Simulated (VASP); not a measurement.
# Al14SiO24 (a cell with a defect) in VASP: a series of runs

Al14SiO24 (a cell with a defect) is run at these levels: PBE; tasks: single point.

Program: VASP 6.6.1. These are calculated values, not measurements. Logs are shortened: lines on timing, memory, paths and dates and some standing lists are left out, and cuts for length are marked.

### Step 1. The cell of the first run

The cell holds a defect, 39 atoms: a = 5.181 Å, b = 10.361 Å, c = 10.361 Å, α = 55.29°, β = 55.29°, γ = 55.29°.

### Step 2. Single point, PBE

Contents of INCAR:

```
SYSTEM = Al14SiO24
  PREC = Accurate
  ENCUT = 520
  EDIFF = 1E-6
  ISMEAR = -1
  SIGMA = 0.01
  LREAL = Auto
  LASPH = .True.
  NELM = 120
  ALGO = Normal
  ISIF = 2
  LWAVE = .False.
  LCHARG = .True.
  GGA = PE
  LELF = .True.
  LVHAR = .True.
  NELECT = 192.0
  NBANDS = 120
  GGA_COMPAT = .False.
```

Contents of KPOINTS:

```
regular mesh
0
Gamma
  1 1 1
  0 0 0
```

Contents of POSCAR:

```
Al14SiO24
1.0
    2.4039417600      1.3879164200      4.3742070900
   -4.8078835200      2.7758328500      8.7484141900
    0.0000000000     -5.5516656900      8.7484141900
Si Al O
1 14 24
Direct
    0.6557404480      0.3284956551      0.3394800895
    0.1479473402      0.0757854861      0.0722776563
    0.3549776603      0.1717316191      0.1742415065
    0.6443029559      0.3305535118      0.8161278437
    0.8432308610      0.4309559230      0.9269406433
    0.1480430721      0.0969973422      0.5583417649
    0.3558063257      0.1757514884      0.6724906371
    0.6519213378      0.8184904879      0.3257923323
    0.8504175659      0.9251666106      0.4274506978
    0.1170901237      0.5581588711      0.1049295955
    0.3412690303      0.6773803608      0.1751842785
    0.6515357011      0.8261004792      0.8211783994
    0.8636704636      0.9241452035      0.9216632120
    0.1856445064      0.5653089494      0.5667960548
    0.3547012437      0.6721737577      0.6835902754
    0.4456254411      0.0234168750      0.3769061962
    0.9381778190      0.1318145156      0.2764479254
    0.0451809504      0.3604418381      0.2234845805
    0.7499887728      0.2130957054      0.0346259668
    0.3076732541      0.2731658491      0.4589891829
    0.5570741599      0.4671204756      0.1314010561
    0.4480976042      0.0271361697      0.8755319152
    0.9448190804      0.1337927677      0.7665341382
    0.0548561536      0.3711832849      0.7265135794
    0.7525351385      0.2073133929      0.5307992891
    0.2492974402      0.2832099658      0.9629161473
    0.5249936834      0.4855796172      0.6366037517
    0.4324732359      0.5216111126      0.3716362047
    0.9483524496      0.6457504729      0.2584660879
    0.0577946350      0.8765285014      0.2257716514
    0.7476913518      0.7143227264      0.0365363487
    0.2507076528      0.7858669163      0.4629676233
    0.5557991829      0.9786181064      0.1181117769
    0.4339074943      0.5231556328      0.8921673609
    0.9301194680      0.6307921185      0.7803849886
    0.0569745036      0.8718623009      0.7258660895
    0.7575460719      0.7143448095      0.5355519562
    0.2548098372      0.7951775438      0.9603989149
    0.5568897471      0.9706278239      0.6234530709
```

Potentials or basis: VASP PAW PBE potentials, release 64 (Si, Al, O).

Launch:

```console
$ cat potpaw_PBE.64/Si/POTCAR potpaw_PBE.64/Al/POTCAR potpaw_PBE.64/O/POTCAR > POTCAR
$ mpirun -np 1 vasp_gam > vasp.out
```

OUTCAR:

```text
SYSTEM = Al14SiO24
   PREC = Accurate
   ENCUT = 520
   EDIFF = 1E-6
   ISMEAR = -1
   LREAL = Auto
   LASPH = .True.
   NELM = 120
   ISIF = 2
   GGA = PE
   NELECT = 192.0

 ion  position               nearest neighbor table
   1  0.656  0.328  0.339-  20 1.71  28 1.77  18 1.78  25 1.83  17 1.94  21 1.97   7 2.70  11 2.84
                             3 2.85  10 3.25
   2  0.148  0.076  0.072-  19 1.84  22 1.87  30 1.88  33 1.97  26 2.00  17 2.01   3 2.64   5 2.84
                             9 2.85  13 2.87   3 3.25  11 3.27   7 3.27
   3  0.355  0.172  0.174-  18 1.81  19 1.84  16 1.90  33 1.92  17 1.97  26 2.05   2 2.64   8 2.83
                             1 2.85   4 2.87   6 3.19  10 3.19   2 3.25
   4  0.644  0.331  0.816-  27 1.79  26 1.87  23 1.87  24 1.97  34 2.03  19 2.10   5 2.72  15 2.73
                             7 2.85   3 2.87   5 3.26  13 3.31
   5  0.843  0.431  0.927-  26 1.87  35 1.87  21 1.88  34 1.93  24 2.00  19 2.08   4 2.72   2 2.84
                            14 2.89  10 2.92  12 3.23   4 3.26
   6  0.148  0.097  0.558-  25 1.79  16 1.87  20 1.92  23 1.95  39 2.03  36 2.09   7 2.60   9 2.83
                            13 2.93   3 3.19   7 3.27
   7  0.356  0.176  0.672-  25 1.81  24 1.88  22 1.91  20 1.94  23 1.97  39 1.99   6 2.60   1 2.70
                            12 2.80   4 2.85  14 3.21   6 3.27   2 3.27
   8  0.652  0.818  0.326-  29 1.77  32 1.83  33 1.96  16 2.00  30 2.03  37 2.05   9 2.69  11 2.76
                             3 2.83  15 2.86   9 3.27  13 3.29
   9  0.850  0.925  0.427-  32 1.84  39 1.85  17 1.93  30 1.95  16 1.98  37 2.01   8 2.69   6 2.83
[... 23 lines left out ...]
  26  0.249  0.283  0.963-   5 1.87   4 1.87   2 2.00   3 2.05
  27  0.525  0.486  0.637-   4 1.79  15 1.84  14 1.85
  28  0.432  0.522  0.372-   1 1.77  14 1.84  11 1.86
  29  0.948  0.646  0.258-   8 1.77  10 1.81  11 1.85
  30  0.058  0.877  0.226-   2 1.88  11 1.90   9 1.95   8 2.03
  31  0.748  0.714  0.037-  11 1.87  10 1.87  13 2.06  12 2.06
  32  0.251  0.786  0.463-   8 1.83   9 1.84  14 2.04  15 2.13
  33  0.556  0.979  0.118-  13 1.90   3 1.92   8 1.96   2 1.97
  34  0.434  0.523  0.892-   5 1.93  15 1.93  10 1.95   4 2.03
  35  0.930  0.631  0.780-  12 1.82   5 1.87  15 2.02  14 2.11
  36  0.057  0.872  0.726-  15 1.87  13 1.93  12 1.96   6 2.09
  37  0.758  0.714  0.536-  15 1.88  14 1.94   9 2.01   8 2.05
  38  0.255  0.795  0.960-  12 1.80  13 1.81  11 2.02  10 2.32
  39  0.557  0.971  0.623-   9 1.85  12 1.87   7 1.99   6 2.03

  LATTYP: Found a base centered monoclinic cell.
 ALAT       =    14.1357249055
 B/A-ratio  =     0.6802457681
 C/A-ratio  =     0.3664920511
 COS(beta)  =    -0.1016821385

  Lattice vectors:

 A1 = (   7.2118252800,  -1.3879164300,  -4.3742071000)
 A2 = (   2.4039417600,   6.9395821100,  -4.3742071000)
 A3 = (   2.4039417600,   1.3879164200,   4.3742070900)

Analysis of symmetry for initial positions (statically):
=====================================================================
 Subroutine PRICEL returns:
 Original cell was already a primitive cell.

 Routine SETGRP: Setting up the symmetry group for a
 base centered monoclinic supercell.

 Subroutine GETGRP returns: Found  1 space group operations
 (whereof  1 operations were pure point group operations)
 out of a pool of  4 trial point group operations.

The static configuration has the point symmetry C_1 .

Analysis of symmetry for dynamics (positions and initial velocities):
=====================================================================
 Subroutine PRICEL returns:
 Original cell was already a primitive cell.

 Routine SETGRP: Setting up the symmetry group for a
 base centered monoclinic supercell.

 Subroutine GETGRP returns: Found  1 space group operations
 (whereof  1 operations were pure point group operations)
 out of a pool of  4 trial point group operations.

The dynamic configuration has the point symmetry C_1 .

 Subroutine INISYM returns: Found  1 space group operations
 (whereof  1 operations are pure point group operations),
 and found     1 'primitive' translations

----------------------------------------------------------------------------------------

                                     Primitive cell

  volume of cell :     350.2659

  direct lattice vectors                    reciprocal lattice vectors
     2.403941760  1.387916420  4.374207090     0.207991728  0.120084080  0.076204287
    -4.807883520  2.775832850  8.748414190    -0.103995864  0.060042040  0.038102144
     0.000000000 -5.551665690  8.748414190    -0.000000000 -0.120084080  0.038102144

  length of vectors
     5.180630815 10.361261641 10.361261640     0.251967932  0.125983966  0.125983966

  position of ions in fractional coordinates (direct lattice)
     0.655740448  0.328495655  0.339480090
     0.147947340  0.075785486  0.072277656
     0.354977660  0.171731619  0.174241507
     0.644302956  0.330553512  0.816127844
[... 54 lines left out ...]
   NGXF,Y,Z  is equivalent  to a cutoff of  25.67, 25.67, 25.67 a.u.
 SYSTEM =  Al14SiO24
   PREC   = accura    normal or accurate (medium, high low for compatibility)
   ISTART =      0    job   : 0-new  1-cont  2-samecut
   ICHARG =      2    charge: 1-file 2-atom 10-const
   ISPIN  =      1    spin polarized calculation?
   LNONCOLLINEAR =      F non collinear calculations
   LSORBIT =      F    spin-orbit coupling
   LASPH  =      T    aspherical Exc in radial PAW
   ENCUT  =  520.0 eV  38.22 Ry    6.18 a.u.   9.63 19.27 19.27*2*pi/ulx,y,z
   NELM   =    120;   NELMIN=  2; NELMDL= -5     # of ELM steps
   EDIFF  = 0.1E-05   stopping-criterion for ELM
   LREAL  =      T    real-space projection
   EDIFFG = 0.1E-04   stopping-criterion for IOM
   NSW    =      0    number of steps for IOM
   IBRION =     -1    ionic relax: 0-MD 1-quasi-New 2-CG
   NFREE  =      0    steps in history (QN), initial steepest desc. (CG)
   ISIF   =      2    stress and relaxation
   ISYM   =      2    0-nonsym 1-usesym 2-fastsym
   POTIM  = 0.5000    time-step for ionic-motion
   TEBEG  =    0.0;   TEEND  =   0.0 temperature during run
   PSTRESS=    0.0 pullay stress
   NELECT =     192.0000    total number of electrons
   NUPDOWN=      -1.0000    fix difference up-down
   EMIN   =  10.00;   EMAX   =-10.00  energy-range for DOS
   EFERMI =   0.00;   METHOD = LEGACY
   ISMEAR =    -1;   SIGMA  =   0.01  broadening in eV -4-tet -1-fermi 0-gaus
   EFERMI_NEDOS =   21; number of points for ismear=-14 and -15
   IALGO  =     38    algorithm
   IMIX   =      4    mixing-type and parameters
     AMIX     =   0.40;   BMIX     =  1.00
     AMIX_MAG =   1.60;   BMIX_MAG =  1.00
  volume/ion in A,a.u.               =       8.98        60.61
  Fermi-wavevector in a.u.,A,eV,Ry     =   1.339808  2.531870 24.423628  1.795086
  Thomas-Fermi vector in A             =   2.468171
   LORBIT       =      0    0 simple, 1 ext, 2 COOP (PROOUT), +10 PAW based schemes
   GGA     = PE    functional components
   LHFCALC =     F    Hartree Fock is set to
   AEXX    =    0.0000 exact exchange contribution
   IVDW    =     0    specifies the selected vdW correction
   LEPSILON=     F    determine dielectric tensor
   LRPA    =     F    only Hartree local field effects (RPA)
 non-spin polarized calculation
  energy-cutoff  :      520.00
  volume of cell :      350.27
 maximum number of plane-waves:      4692
 NGX is ok and might be reduce to    40
   NGX = 19   NGY = 39   NGZ = 39

 number of electron     192.0000001 magnetization

 Free energy of the ion-electron system (eV)
  ---------------------------------------------------
  ext. energy  EPLUGINS =         0.00000000
  ---------------------------------------------------
  free energy    TOTEN  =      -273.08763667 eV

  energy without entropy =     -273.08763667  energy(sigma->0) =     -273.08763667

 E-fermi :   6.3435     XC(G=0): -11.4207

 val. band max:        6.0590072852   @ k =   0.0000   0.0000   0.0000
 cond. band min:      11.1147944673   @ k =   0.0000   0.0000   0.0000
 fundamental gap:      5.0557871821
 Fermi energy:         6.3435474024

 k-point     1 :       0.0000    0.0000    0.0000
  band No.  band energies     occupation
      1     -13.7972      2.00000
      2     -12.8421      2.00000
      3     -12.7122      2.00000
      4     -12.6605      2.00000
      5     -12.5392      2.00000
      6     -12.4450      2.00000
[... 100 lines left out ...]
    107      14.8756      0.00000
    108      14.9984      0.00000
 [bands above 108 left out]

------------------------ aborting loop because EDIFF is reached ----------------------------------------

  FORCE on cell =-STRESS in cart. coord.  units (eV):
  Direction    XX          YY          ZZ          XY          YZ          ZX
  --------------------------------------------------------------------------------------
  -------------------------------------------------------------------------------------
  Total       18.8357088     22.5198381     25.5925541     -5.0622555      1.2004948     -1.8590935
  in kB       86.1578220    103.0096730    117.0648123    -23.1556407      5.4912731     -8.5038185
  external PRESSURE =     102.0774357 kB  Pullay stress =       0.0000000 kB

 VOLUME and BASIS-vectors are now :
 -----------------------------------------------------------------------------
  energy-cutoff  :      520.00
  volume of cell :      350.27
      direct lattice vectors                 reciprocal lattice vectors
     2.403941760  1.387916420  4.374207090     0.207991728  0.120084080  0.076204287
    -4.807883520  2.775832850  8.748414190    -0.103995864  0.060042040  0.038102144
     0.000000000 -5.551665690  8.748414190    -0.000000000 -0.120084080  0.038102144

 POSITION                                       TOTAL-FORCE (eV/Angst)
 -----------------------------------------------------------------------------------
     -0.00301     -0.06272      8.71207        -0.018101      0.030917      0.006789
     -0.00871      0.01444      1.94247        -0.001689     -0.001868     -0.011337
      0.02768      0.00205      4.57946        -0.005506      0.001919      0.019808
     -0.04040     -2.71907     12.84996         0.021996     -0.002001     -0.003417
     -0.04491     -2.77947     15.56791         0.003246      0.001647      0.008478
     -0.11046     -2.62501      6.38075        -0.026346      0.003572     -0.008679
[... 31 lines left out ...]
     -3.21057     -2.77088     16.47310        -0.016713     -0.002028     -0.016052
     -3.32793      0.00601     16.38163        -0.001899     -0.004243      0.000094
 -----------------------------------------------------------------------------------
    total drift:                                0.021557      0.013504     -0.004710

  FREE ENERGIE OF THE ION-ELECTRON SYSTEM (eV)
  ---------------------------------------------------
  free  energy   TOTEN  =      -273.0876366705 eV

  energy  without entropy=     -273.0876366705  energy(sigma->0) =     -273.08763667
```

Wall time 2 min (1 thread of AMD EPYC 7R13 (Zen 3), shared host); peak memory 0.49 GiB.

Results:

```yaml
Free_energy: -273.0876 eV
Largest_force: 0.048 eV/Å
```

Forces on the atoms (eV/Å):
```
Si  -0.018  0.031  0.007
Al  -0.002 -0.002 -0.011
Al  -0.006  0.002  0.020
Al   0.022 -0.002 -0.003
Al   0.003  0.002  0.008
Al  -0.026  0.004 -0.009
Al  -0.005 -0.015  0.015
Al  -0.001 -0.022 -0.010
Al   0.005 -0.003  0.010
Al   0.008 -0.014 -0.010
Al   0.000 -0.003  0.016
Al  -0.003  0.006 -0.013
Al   0.002  0.002  0.014
Al   0.011  0.021 -0.008
Al   0.005  0.016  0.014
O   -0.003  0.003 -0.007
O    0.010  0.000 -0.008
O    0.023  0.026 -0.004
O   -0.001 -0.003  0.002
O    0.004 -0.027 -0.040
O    0.010  0.019 -0.004
O   -0.003 -0.001  0.004
O    0.011 -0.014 -0.006
O    0.002 -0.008  0.009
O    0.034 -0.021  0.015
O   -0.002 -0.008 -0.001
O   -0.018  0.006 -0.024
O   -0.026 -0.003  0.007
O   -0.014  0.007 -0.003
O    0.000  0.006 -0.001
O    0.010  0.009  0.008
O    0.000  0.013  0.009
O    0.003 -0.001  0.001
O   -0.005 -0.010  0.008
O    0.004 -0.001 -0.004
O   -0.011  0.002  0.017
O   -0.004 -0.009  0.000
O   -0.017 -0.002 -0.016
O   -0.002 -0.004  0.000
```

Levels at points of the mesh, in eV from the Fermi level:
```
           k point  band 92  band 93  band 94  band 95  band 96  band 97  band 98  band 99  band 100  band 101
(0.00, 0.00, 0.00)    -0.86    -0.77    -0.67    -0.35    -0.28     4.77     7.30     7.85      7.95      8.04
```

Caveat: the k points lie up to 1.22 Å⁻¹ apart, too coarse for converged energies, forces and pressures; the cell carries a net charge on a neutralising background, which shifts energy and pressure; the cell is charged against a uniform background, so pressure and absolute levels hang on convention.

### Step 3. Single point, PBE

Contents of INCAR:

```
SYSTEM = Al14SiO24
ALGO = Normal
EDIFF = 1E-6
ENCUT = 520
GGA = PE
GGA_COMPAT = .False.
ISIF = 2
ISMEAR = -1
LASPH = .True.
LCHARG = .False.
LREAL = Auto
LWAVE = .False.
NBANDS = 120
NELECT = 192.0
NELM = 120
PREC = Accurate
SIGMA = 0.01
```

Contents of KPOINTS:

```
k-points
0
Gamma
  1 1 1
  0 0 0
```

Contents of POSCAR:

```
Al14SiO24
1.0
    2.4039417600      1.3879164200      4.3742070900
   -4.8078835200      2.7758328500      8.7484141900
    0.0000000000     -5.5516656900      8.7484141900
Si Al O
1 14 24
Direct
    0.6824602356      0.3434649889      0.3704812719
    0.1442159506      0.0737486141      0.0757452871
    0.3531698616      0.1694204477      0.1749091441
    0.6371034885      0.3322259524      0.8163892349
    0.8402938047      0.4278606915      0.9307347777
    0.1690204433      0.0818285843      0.5670391368
    0.3385057779      0.1773142323      0.6770066153
    0.6576958745      0.8166193215      0.3240055765
    0.8599998676      0.9300848443      0.4207209389
    0.1393968450      0.5720573066      0.0867207539
    0.3468586273      0.6739422711      0.1731429688
    0.6488367304      0.8257915765      0.8219015323
    0.8539367758      0.9263577741      0.9225764841
    0.1555946153      0.5729794372      0.5789729867
    0.3554474873      0.6732681948      0.6783294576
    0.4501822768      0.0227224671      0.3777009030
    0.9684096024      0.1204645000      0.2715060648
    0.0552958541      0.3653992460      0.2249658614
    0.7447347344      0.2144633754      0.0373246626
    0.3089847664      0.2767582404      0.4670471514
    0.5511155974      0.4863605346      0.1139288587
    0.4412402105      0.0262096134      0.8770791166
    0.9405280225      0.1307241715      0.7734883502
    0.0472242399      0.3719776727      0.7298824114
    0.7572268215      0.2026374337      0.5479413485
    0.2482873502      0.2829892455      0.9643741596
    0.5207231055      0.4836028180      0.6353076597
    0.4287375859      0.5329208114      0.3779462142
    0.9518516522      0.6433959815      0.2577603405
    0.0626835086      0.8717816242      0.2246870779
    0.7485557381      0.7170505242      0.0328662082
    0.2501631566      0.7864609538      0.4653208330
    0.5662669707      0.9748998283      0.1169586268
    0.4324610993      0.5243299439      0.8845985002
    0.9277782934      0.6323428949      0.7770836986
    0.0577650720      0.8733403901      0.7236547120
    0.7550808894      0.7137823677      0.5348172737
    0.2507400023      0.7950546943      0.9550164582
    0.5631985751      0.9702488745      0.6221054079
```

Potentials or basis: VASP PAW PBE potentials, release 64 (Si, Al, O).

Launch:

```console
$ cat potpaw_PBE.64/Si/POTCAR potpaw_PBE.64/Al/POTCAR potpaw_PBE.64/O/POTCAR > POTCAR
$ mpirun -np 1 vasp_gam > vasp.out
```

Wall time 2.1 min (1 thread of AMD EPYC 7R13 (Zen 3), shared host); peak memory 0.47 GiB.

Results (log left out):

```yaml
Free_energy: -271.8752 eV
Largest_force: 3.429 eV/Å
```

Forces in eV/Å, atoms in the order of the input:
```
Si  -0.363 -0.455 -3.379
Al  -0.027  0.032  0.058
Al  -0.129  0.024  0.170
Al  -0.020  0.020  0.033
Al  -0.020  0.080  0.010
Al  -0.145  0.124  0.041
Al   0.254 -0.174  0.459
Al   0.011 -0.039 -0.009
Al   0.064 -0.116 -0.042
Al   0.045 -0.504 -0.139
Al  -0.071 -0.048  0.145
Al   0.055 -0.013 -0.014
Al   0.095  0.014  0.026
Al   0.223  0.206 -0.061
Al  -0.004 -0.023  0.063
O   -0.076  0.025  0.118
O   -0.213 -0.123  0.175
O   -0.151 -0.433 -0.221
O    0.025  0.001  0.032
O    0.606  1.000  1.212
O    0.158 -0.222  0.113
O    0.000  0.007  0.088
O    0.027  0.329  0.042
O    0.015 -0.029  0.037
O    0.089  0.210  0.266
O    0.002 -0.009 -0.008
O   -0.043 -0.043  0.171
O   -0.013  0.136  0.001
O   -0.055  0.078  0.117
O   -0.110  0.035  0.120
O   -0.028  0.012  0.010
O   -0.026  0.043  0.060
O   -0.108  0.007  0.027
O   -0.012 -0.127  0.127
O    0.004 -0.012 -0.006
O   -0.007 -0.009  0.014
O   -0.017  0.026  0.070
O    0.017  0.000  0.087
O   -0.055 -0.029 -0.014
```

Levels at points of the mesh, in eV from the Fermi level:
```csv
k point,band 92,band 93,band 94,band 95,band 96,band 97,band 98,band 99,band 100,band 101
"(0.00, 0.00, 0.00)",-1.04,-0.97,-0.90,-0.46,-0.25,4.33,5.77,7.55,7.71,7.88
```

Caveat: the k points lie up to 1.22 Å⁻¹ apart, too coarse for converged energies, forces and pressures; the cell carries a net charge on a neutralising background, which shifts energy and pressure; the cell is charged against a uniform background, so pressure and absolute levels hang on convention.
